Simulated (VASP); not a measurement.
# ZrSe2: band edges, masses and strain, part 3 of 11

The runs below take ZrSe2 at its given cell and follow the band edges through several levels. The start is a cell from a database of measured crystal structures.

VASP 6.6.1, plane waves and PAW; the level of theory is named at each step.

So far, least gap on mesh and path (eV): step 3 (bands on a dense mesh) 0.299.

The database entry behind the starting cell differs from later determinations by our own check (c about 0.8 % long), so it need not match the best structure at ambient conditions.

## Step 5: Bands with spin-orbit coupling

This step: PBE, spin-orbit coupling; plane waves and PAW (Zr_sv, Se) (VASP 6.6.1).

Spin-orbit coupling can split and shift the band edges, more so for heavy elements, so the bands are solved again with spinors.

INCAR

```
SYSTEM = ZrSe2
PREC = Accurate
ENCUT = 400
EDIFF = 1E-06
NELM = 100
ISMEAR = 0
SIGMA = 0.02
LREAL = .FALSE.
ALGO = Normal
GGA = PE
LNONCOLLINEAR = .TRUE.
MAGMOM = 0 0 0 0 0 0 0 0 0
NBANDS = 36
GGA_COMPAT = .FALSE.
LASPH = .TRUE.
LSORBIT = .TRUE.
LMAXMIX = 4
LORBIT = 11
LWAVE = .FALSE.
LCHARG = .FALSE.
KPAR = 4
ISIF = 2
```

POSCAR

```
ZrSe2
1.0
    3.7980000000      0.0000000000      0.0000000000
   -1.8990000000      3.2891640000      0.0000000000
    0.0000000000      0.0000000000      6.1920000000
Zr Se
1 2
Direct
    0.0000000000      0.0000000000      0.0000000000
    0.3333330000      0.6666670000      0.2546983659
    0.6666670000      0.3333330000      0.7453016341
```

KPOINTS

```
Automatic mesh
0
Gamma
8 8 6
0 0 0
```

KPOINTS_OPT

```
Line mode
16
Line-mode
Reciprocal
  0.00000000   0.00000000   0.00000000 GAMMA
  0.50000000   0.00000000   0.00000000 M

  0.50000000   0.00000000   0.00000000 M
  0.33333333   0.33333333   0.00000000 K

  0.33333333   0.33333333   0.00000000 K
  0.00000000   0.00000000   0.00000000 GAMMA

  0.00000000   0.00000000   0.00000000 GAMMA
  0.00000000   0.00000000   0.50000000 A

  0.00000000   0.00000000   0.50000000 A
  0.50000000   0.00000000   0.50000000 L

  0.50000000   0.00000000   0.50000000 L
  0.33333333   0.33333333   0.50000000 H

  0.33333333   0.33333333   0.50000000 H
  0.00000000   0.00000000   0.50000000 A

  0.50000000   0.00000000   0.50000000 L
  0.50000000   0.00000000   0.00000000 M

  0.33333333   0.33333333   0.00000000 K
  0.33333333   0.33333333   0.50000000 H
```

PAW data sets: Zr_sv and Se (PBE family, release 64).

Launch:

```bash
mpirun -np 4 vasp_ncl
```

What it wrote:

```text
[... set-up lines as in an earlier step ...]
 entering main loop
       N       E                     dE             d eps       ncg     rms          rms(c)
DAV:   1     0.157129071728E+03    0.15713E+03   -0.96868E+03  3656   0.992E+02
DAV:   2    -0.886814843195E+01   -0.16600E+03   -0.15841E+03  4484   0.270E+02
DAV:   3    -0.205914673285E+02   -0.11723E+02   -0.11583E+02  5348   0.613E+01
DAV:   4    -0.213142683228E+02   -0.72280E+00   -0.72021E+00  5380   0.121E+01
DAV:   5    -0.213303600397E+02   -0.16092E-01   -0.16090E-01  4980   0.161E+00    0.133E+01
DAV:   6    -0.197314950731E+02    0.15989E+01   -0.28298E+00  3972   0.129E+01    0.524E+00
DAV:   7    -0.196827921243E+02    0.48703E-01   -0.49218E-01  4972   0.387E+00    0.264E+00
DAV:   8    -0.196818151777E+02    0.97695E-03   -0.85720E-02  4568   0.172E+00    0.623E-01
DAV:   9    -0.196830959334E+02   -0.12808E-02   -0.84019E-03  4564   0.604E-01    0.408E-01
DAV:  10    -0.196834115758E+02   -0.31564E-03   -0.88613E-04  5192   0.219E-01    0.114E-01
DAV:  11    -0.196835062051E+02   -0.94629E-04   -0.13706E-04  4404   0.958E-02    0.455E-02
DAV:  12    -0.196835015473E+02    0.46578E-05   -0.10374E-05  4512   0.241E-02    0.108E-02
DAV:  13    -0.196835076972E+02   -0.61499E-05   -0.76665E-06  3560   0.175E-02    0.562E-03
DAV:  14    -0.196835086518E+02   -0.95461E-06   -0.75015E-07  3304   0.590E-03
   1 F= -.19683509E+02 E0= -.19683509E+02  d E =-.101642E-10  mag=     0.0000    -0.0000     0.0000
 Start KPOINTS_OPT (optional k-point list driver)
k-point batch [1-50\144]
       N       E                     dE             ncg
DAV:   1    -0.329759122272E+04   -0.24530E+05     3768
DAV:   2    -0.113690808987E+05   -0.80715E+04     4444
DAV:   3    -0.119590664424E+05   -0.58999E+03     5188
DAV:   4    -0.120014243748E+05   -0.42358E+02     5440
DAV:   5    -0.120024818698E+05   -0.10575E+01     4836
DAV:   6    -0.120024952708E+05   -0.13401E-01     5012
DAV:   7    -0.120024955131E+05   -0.24231E-03     4960
DAV:   8    -0.120024955186E+05   -0.54240E-05     4156
DAV:   9    -0.120024955187E+05   -0.18463E-06     2876
[...]
k-point batch [101-144\144]
       N       E                     dE             ncg
DAV:   1     0.121337683012E+04   -0.29950E+05     3352
DAV:   2    -0.566844719871E+04   -0.68818E+04     3904
DAV:   3    -0.617567660820E+04   -0.50723E+03     4692
DAV:   4    -0.620765107616E+04   -0.31974E+02     4656
DAV:   5    -0.620846587938E+04   -0.81480E+00     4392
DAV:   6    -0.620847596896E+04   -0.10090E-01     4412
DAV:   7    -0.620847618526E+04   -0.21630E-03     4420
DAV:   8    -0.620847618881E+04   -0.35419E-05     3448
DAV:   9    -0.620847618899E+04   -0.18304E-06     2656
```

Elapsed: 78 s, on 4 MPI ranks of Intel Xeon 6975P-C (Granite Rapids), shared host; peak memory 1.8 GiB.

Parts of OUTCAR (step 5):

```text
   k-points           NKPTS =     50   k-points in BZ     NKDIM =     50   number of bands    NBANDS=     36

   NELECT =      24.0000    total number of electrons

 E-fermi :   4.4977

 k-point     1 :       0.0000    0.0000    0.0000
  band No.  band energies     occupation
    ...
     20       3.9285      1.00000
     21       4.3871      1.00000
     22       4.3871      1.00000
     23       4.4190      1.00000
     24       4.4190      1.00000
     25       5.3155      0.00000
     26       5.3155      0.00000
     27       5.3257      0.00000
     28       5.3257      0.00000
     29       5.7637      0.00000
    ...

  Total        0.1628717      0.1628717      0.6811479      0.0000000     -0.0000000      0.0000000
  in kB        3.3735325      3.3735315     14.1084908      0.0000000     -0.0000000      0.0000000
  external PRESSURE =       6.9518516 kB  Pullay stress =       0.0000000 kB

 POSITION                                       TOTAL-FORCE (eV/Angst)
 -----------------------------------------------------------------------------------
      0.00000      0.00000      0.00000        -0.000000      0.000000      0.000000
     -0.00000      2.19278      1.57709         0.000000      0.000000      0.006094
      1.89900      1.09639      4.61491        -0.000000     -0.000000     -0.006094
 -----------------------------------------------------------------------------------
    total drift:                               -0.000000      0.000000      0.000000

  FREE ENERGIE OF THE ION-ELECTRON SYSTEM (eV)
  ---------------------------------------------------
  free  energy   TOTEN  =       -19.6835086518 eV

  energy  without entropy=      -19.6835086518  energy(sigma->0) =      -19.68350865

 Spin-Orbit-Coupling matrix elements
 Ion:    1  E_soc:     -0.1416317
 Ion:    2  E_soc:     -0.0396180
 Ion:    3  E_soc:     -0.0396180

 magnetization (x)
# of ion       s       p       d       tot
------------------------------------------
    1        0.000   0.000   0.000   0.000
    2        0.000   0.000   0.000   0.000
    3        0.000   0.000   0.000   0.000
--------------------------------------------------
tot          0.000   0.000   0.000   0.000

 magnetization (y)
# of ion       s       p       d       tot
------------------------------------------
    1        0.000  -0.000   0.000  -0.000
    2       -0.000   0.000   0.000  -0.000
    3       -0.000   0.000   0.000  -0.000
--------------------------------------------------
tot         -0.000  -0.000   0.000  -0.000

 magnetization (z)
# of ion       s       p       d       tot
------------------------------------------
    1        0.000  -0.000   0.000  -0.000
    2        0.000   0.000   0.000   0.000
    3        0.000   0.000   0.000   0.000
--------------------------------------------------
tot          0.000  -0.000   0.000  -0.000

[... 7 parts as in an earlier step ...]

[... 9 further parts left out ...]
```

Numbers from this step:

| Item | Value |
| --- | --- |
| SCF cycles | 14 |
| bands | 36 |
| free energy (TOTEN) | -19.68 eV |
| Fermi energy | 4.498 eV |
| pressure | 0.6952 GPa |
| least gap on mesh and path | 0.1605 eV |
| least direct gap on mesh and path | 0.8964 eV |
| valence top at k | 0, 0, 0 |

The spin moment in the PAW sphere vanishes on all atoms.

On-site spin-orbit energy by atom:

```tsv
atom	on-site spin-orbit energy (eV)
Zr1	-0.142
Se2	-0.040
Se3	-0.040
```

Electronic bands along the path, in eV, zero at the valence-band top; v1 is the highest filled band, c1 the lowest empty one:

```tsv
point	v4	v3	v2	v1	c1	c2	c3	c4
Γ	-0.03	-0.03	0.00	0.00	0.90	0.90	0.91	0.91
0.53 of the way	-1.32	-1.32	-0.93	-0.93	0.64	0.64	1.98	1.98
M	-2.35	-2.35	-1.48	-1.48	0.36	0.36	2.36	2.36
0.47 of the way	-2.46	-2.46	-1.97	-1.97	1.12	1.12	2.33	2.33
K	-2.45	-2.45	-1.89	-1.89	1.58	1.58	2.36	2.36
0.47 of the way	-2.08	-2.08	-1.02	-1.02	1.10	1.10	1.86	1.86
Γ	-0.03	-0.03	0.00	0.00	0.90	0.90	0.91	0.91
0.47 of the way	-0.38	-0.38	-0.12	-0.12	0.89	0.89	0.89	0.89
A	-0.51	-0.51	-0.22	-0.22	0.87	0.87	0.88	0.88
0.47 of the way	-1.29	-1.29	-1.08	-1.08	0.69	0.69	1.95	1.95
L	-1.29	-1.29	-0.99	-0.99	0.16	0.16	2.35	2.35
0.47 of the way	-2.03	-2.03	-1.44	-1.44	0.80	0.80	2.31	2.31
H	-2.17	-2.17	-2.13	-2.13	1.64	1.64	1.94	1.94
0.53 of the way	-1.86	-1.86	-1.15	-1.15	1.26	1.26	1.46	1.46
A	-0.51	-0.51	-0.22	-0.22	0.87	0.87	0.88	0.88
jump to L	-1.29	-1.29	-0.99	-0.99	0.16	0.16	2.35	2.35
0.47 of the way	-1.69	-1.69	-1.26	-1.26	0.29	0.29	2.36	2.36
M	-2.35	-2.35	-1.48	-1.48	0.36	0.36	2.36	2.36
jump to K	-2.45	-2.45	-1.89	-1.89	1.58	1.58	2.36	2.36
0.47 of the way	-2.32	-2.32	-2.13	-2.13	1.61	1.61	2.15	2.15
H	-2.17	-2.17	-2.13	-2.13	1.64	1.64	1.94	1.94
```

Of the projections kept (Zr, Se), the largest for each band there; the rest of the weight can lie on other orbitals:

```tsv
point	v4	v3	v2	v1	c1	c2	c3	c4
Γ	Se 0.98	Se 0.98	Se 0.99	Se 0.99	Zr 0.95	Zr 0.95	Zr 0.95	Zr 0.95
M	Se 0.94	Se 0.94	Se 0.95	Se 0.95	Zr 0.76	Zr 0.76	Zr 0.99	Zr 0.99
K	Se 0.74	Se 0.74	Se 0.92	Se 0.92	Zr 0.94	Zr 0.94	Zr 0.78	Zr 0.78
Γ	Se 0.98	Se 0.98	Se 0.99	Se 0.99	Zr 0.95	Zr 0.95	Zr 0.95	Zr 0.95
A	Se 0.98	Se 0.98	Se 0.98	Se 0.98	Zr 0.95	Zr 0.95	Zr 0.95	Zr 0.95
L	Se 0.95	Se 0.95	Se 0.95	Se 0.95	Zr 0.84	Zr 0.84	Zr 0.99	Zr 0.99
```

## Step 6: Effective masses with spin-orbit coupling

The masses are taken again with the coupling, at the edges of the step before.

INCAR: that of step 5 with these lines changed.

```diff
@@ -3,3 +3,3 @@
 ENCUT = 400
-EDIFF = 1E-06
+EDIFF = 1E-08
 NELM = 100
@@ -21,2 +21 @@
 KPAR = 4
-ISIF = 2
```

POSCAR is that of step 5.

KPOINTS is that of step 5.

KPOINTS_OPT

```
points round the band edges
26
Reciprocal
  0.0000000000   0.0000000000   0.0000000000 1
  0.5000000000   0.0000000000   0.5000000000 1
 -0.0048357638   0.0024178819   0.0000000000 1
  0.0048357638  -0.0024178819   0.0000000000 1
  0.0000000000  -0.0041878937   0.0000000000 1
  0.0000000000   0.0041878937   0.0000000000 1
  0.0000000000   0.0000000000  -0.0078838993 1
  0.0000000000   0.0000000000   0.0078838993 1
 -0.0181341142   0.0090670571   0.0000000000 1
  0.0181341142  -0.0090670571   0.0000000000 1
  0.0000000000  -0.0157046013   0.0000000000 1
  0.0000000000   0.0157046013   0.0000000000 1
  0.0000000000   0.0000000000  -0.0295646222 1
  0.0000000000   0.0000000000   0.0295646222 1
  0.4951642362   0.0024178819   0.5000000000 1
  0.5048357638  -0.0024178819   0.5000000000 1
  0.5000000000  -0.0041878937   0.5000000000 1
  0.5000000000   0.0041878937   0.5000000000 1
  0.5000000000   0.0000000000   0.4921161007 1
  0.5000000000   0.0000000000   0.5078838993 1
  0.4818658858   0.0090670571   0.5000000000 1
  0.5181341142  -0.0090670571   0.5000000000 1
  0.5000000000  -0.0157046013   0.5000000000 1
  0.5000000000   0.0157046013   0.5000000000 1
  0.5000000000   0.0000000000   0.4704353778 1
  0.5000000000   0.0000000000   0.5295646222 1
```

Launch:

```bash
mpirun -np 4 vasp_ncl
```

What it wrote:

```text
[... set-up lines as in an earlier step ...]
 entering main loop
       N       E                     dE             d eps       ncg     rms          rms(c)
[... 12 cycles as in an earlier step ...]
DAV:  13    -0.196835077045E+02   -0.61572E-05   -0.77397E-06  4160   0.175E-02    0.562E-03
DAV:  14    -0.196835086561E+02   -0.95162E-06   -0.72360E-07  4668   0.486E-03    0.358E-03
DAV:  15    -0.196835088977E+02   -0.24164E-06   -0.50597E-07  4304   0.403E-03    0.531E-04
DAV:  16    -0.196835089051E+02   -0.73187E-08   -0.13135E-08  3920   0.755E-04
   1 F= -.19683509E+02 E0= -.19683509E+02  d E =-.102825E-10  mag=    -0.0000    -0.0000    -0.0000
 Start KPOINTS_OPT (optional k-point list driver)
k-point batch [1-26\26]
       N       E                     dE             ncg
DAV:   1    -0.136486226707E+04   -0.10507E+05     1936
DAV:   2    -0.560804899891E+04   -0.42432E+04     2300
DAV:   3    -0.593351102731E+04   -0.32546E+03     2700
DAV:   4    -0.595598677756E+04   -0.22476E+02     2840
DAV:   5    -0.595660759446E+04   -0.62082E+00     2620
DAV:   6    -0.595661566222E+04   -0.80678E-02     2724
DAV:   7    -0.595661580143E+04   -0.13921E-03     2620
DAV:   8    -0.595661580405E+04   -0.26167E-05     2668
DAV:   9    -0.595661580409E+04   -0.45238E-07     2348
DAV:  10    -0.595661580409E+04   -0.19709E-08     1716
```

Elapsed: 54 s, on 4 MPI ranks; peak memory 1.7 GiB.

From OUTCAR (step 6):

```text
   NELECT =      24.0000    total number of electrons

 E-fermi :   4.4977

 k-point     1 :       0.0000    0.0000    0.0000
  band No.  band energies     occupation
    ...
     20       3.9286      1.00000
     21       4.3872      1.00000
     22       4.3872      1.00000
     23       4.4190      1.00000
     24       4.4190      1.00000
     25       5.3154      0.00000
     26       5.3154      0.00000
     27       5.3257      0.00000
     28       5.3257      0.00000
     29       5.7637      0.00000
    ...

  Total        0.1624228      0.1624228      0.6821025      0.0000000      0.0000000      0.0000000
  in kB        3.3642340      3.3642330     14.1282635      0.0000000      0.0000000      0.0000000
  external PRESSURE =       6.9522435 kB  Pullay stress =       0.0000000 kB

 POSITION                                       TOTAL-FORCE (eV/Angst)
 -----------------------------------------------------------------------------------
      0.00000      0.00000      0.00000         0.000000      0.000000      0.000000
     -0.00000      2.19278      1.57709         0.000000     -0.000000      0.006313
      1.89900      1.09639      4.61491        -0.000000      0.000000     -0.006313
 -----------------------------------------------------------------------------------
    total drift:                               -0.000000      0.000000      0.000000

  FREE ENERGIE OF THE ION-ELECTRON SYSTEM (eV)
  ---------------------------------------------------
  free  energy   TOTEN  =       -19.6835089051 eV

  energy  without entropy=      -19.6835089051  energy(sigma->0) =      -19.68350891

 Spin-Orbit-Coupling matrix elements
 Ion:    1  E_soc:     -0.1416319
 Ion:    2  E_soc:     -0.0396178
 Ion:    3  E_soc:     -0.0396178

 magnetization (x)
# of ion       s       p       d       tot
------------------------------------------
    1       -0.000  -0.000   0.000  -0.000
    2        0.000  -0.000   0.000  -0.000
    3        0.000  -0.000   0.000  -0.000
--------------------------------------------------
tot         -0.000  -0.000   0.000  -0.000

 magnetization (y)
# of ion       s       p       d       tot
------------------------------------------
    1        0.000   0.000   0.000   0.000
    2       -0.000   0.000   0.000  -0.000
    3       -0.000   0.000   0.000  -0.000
--------------------------------------------------
tot         -0.000   0.000   0.000  -0.000

 magnetization (z)
# of ion       s       p       d       tot
------------------------------------------
    1        0.000   0.000   0.000   0.000
    2        0.000   0.000   0.000   0.000
    3        0.000   0.000   0.000   0.000
--------------------------------------------------
tot          0.000   0.000   0.000   0.000

[... 9 parts as in an earlier step ...]

[... 8 further parts left out ...]
```

This step gave:

* SCF cycles: 16

The spin moment in the PAW sphere vanishes on all atoms.

On-site spin-orbit energy by atom:

```tsv
atom	on-site spin-orbit energy (eV)
Zr1	-0.142
Se2	-0.040
Se3	-0.040
```

Central differences; holes have negative curvature. Effective masses along the Cartesian axes:

```tsv
edge	band from the gap	direction	step (Å⁻¹)	mass (electron masses)
VBM	-1	x	0.008	-0.531
VBM	-2	x	0.008	-0.531
VBM	-3	x	0.008	-0.1511
VBM	-4	x	0.008	-0.1511
VBM	-1	y	0.008	-0.5309
VBM	-2	y	0.008	-0.5309
VBM	-3	y	0.008	-0.1511
VBM	-4	y	0.008	-0.1511
VBM	-1	z	0.008	-0.196
VBM	-2	z	0.008	-0.196
VBM	-3	z	0.008	-2.021
VBM	-4	z	0.008	-2.021
VBM	-1	x	0.03	-0.5793
VBM	-2	x	0.03	-0.5793
VBM	-3	x	0.03	-0.152
VBM	-4	x	0.03	-0.152
VBM	-1	y	0.03	-0.5799
VBM	-2	y	0.03	-0.5799
VBM	-3	y	0.03	-0.152
VBM	-4	y	0.03	-0.152
VBM	-1	z	0.03	-0.1998
VBM	-2	z	0.03	-0.1998
VBM	-3	z	0.03	-2.024
VBM	-4	z	0.03	-2.024
CBM	1	x	0.008	0.5479
CBM	2	x	0.008	0.5479
CBM	1	y	0.008	0.2747
CBM	2	y	0.008	0.2747
CBM	1	z	0.008	0.9528
CBM	2	z	0.008	0.9528
CBM	1	x	0.03	0.5451
CBM	2	x	0.03	0.5451
CBM	1	y	0.03	0.2765
CBM	2	y	0.03	0.2765
CBM	1	z	0.03	0.9459
CBM	2	z	0.03	0.9459
```

(Part 3 of 11 ends here.)

[Lines on the potential files, build, host, timing and source positions are cut from VASP's logs without a mark.]

[Logs are printed without paths, hosts, clocks, repeated set-up lines and the standing remarks that a program may print on its own settings, such as how far it seeks lower states.]

[Hosts, paths, dates, database ids (printed as entryN), source tags and the programs' standing remarks are cut or masked in the printed files.]

[In band tables of VASP the shares of atoms and orbitals are scaled to a sum of 1 inside the atoms' spheres.]
